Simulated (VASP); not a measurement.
## Sc: energy above the lowest point against volume scale, fitted and tested on a withheld row

System: Sc, 2 Sc in the cell, space group P6_3/mmc. From the study “Sc with AM05: from relaxation to properties”.

Method: AM05; plane waves and PAW (Sc_sv); AM05; plane waves and PAW (Sc_sv) (VASP 6.6.1). Settings shared by all rows: PAW datasets (Sc_sv), PAW release PBE 64, 8×8×5 k-mesh, ENCUT 400 eV, ISMEAR 1, SIGMA 0.2 eV. The k-sampling is coarse for a metal, so the Fermi level, pressures and the shape of the cell carry errors. All values are for a static lattice at zero temperature.

The table, with one value held back:

```csv
volume scale,energy above the lowest point (meV/atom)
0.94,17.68
0.96,7.93
0.98,2.13
1,0.00
1.02,1.24
1.04,5.55
1.06,?
```

**Question.** Fit the rows given and predict the energy above the lowest point at volume scale = 1.06.

**Law.** Energy against volume follows the Birch–Murnaghan form, which is a polynomial in the Eulerian strain: third order, a cubic in t = (V/1)^(−2/3) − 1. In symbols, E = c0 + c1 t + c2 t² + c3 t³, with energy above the lowest point in meV/atom.

**Fit.** Least squares on 6 rows gives c0 = 0.0039201, c1 = 30.379, c2 = 9408.62 and c3 = -3843.54.

```csv
volume scale,t,computed,fit,computed − fit
0.94,0.042113,17.68,17.682,-0.002
0.96,0.027588,7.93,7.922,0.008
0.98,0.01356,2.13,2.136,-0.006
1,0,0.00,0.004,-0.004
1.02,-0.013115,1.24,1.232,0.008
1.04,-0.025808,5.55,5.553,-0.003
```

The slope vanishes at t = -0.001613, so the minimum lies at V = 1 × (1 + t)^(−3/2) = 1.002.

Shape and fractional positions are held, so this modulus can lie above that of a cell free to relax.

**Prediction.** At volume scale = 1.06, t = -0.038101, so the law predicts 12.717 meV/atom. The computed value is 12.73 meV/atom, 0.013 above the prediction. The row lies beyond the fitted rows, so this is an extrapolation. The miss is 2.3 times the rms residual of the fit, 0.005.

Measured cost of this study's runs, whether or not they are used above (VASP, SCF, AM05, Sc, 2 atoms, k-mesh 8×8×5, cutoff 400 eV): 4 runs, 5 to 5.2 s each, on 2 MPI ranks of Intel Xeon 6975P-C (Granite Rapids), shared host.

[Lines on the potential files, build, host, timing and source positions are cut from VASP's logs without a mark.]

[Logs are printed without paths, hosts, clocks, repeated set-up lines and the standing remarks that a program may print on its own settings, such as how far it seeks lower states.]

[Hosts, paths, dates, database ids (printed as entryN), source tags and the programs' standing remarks are cut or masked in the printed files.]

[A measured line is paired with the nearest computed mode of its activity, which favours agreement.]

[In band tables of VASP the shares of atoms and orbitals are scaled to a sum of 1 inside the atoms' spheres.]
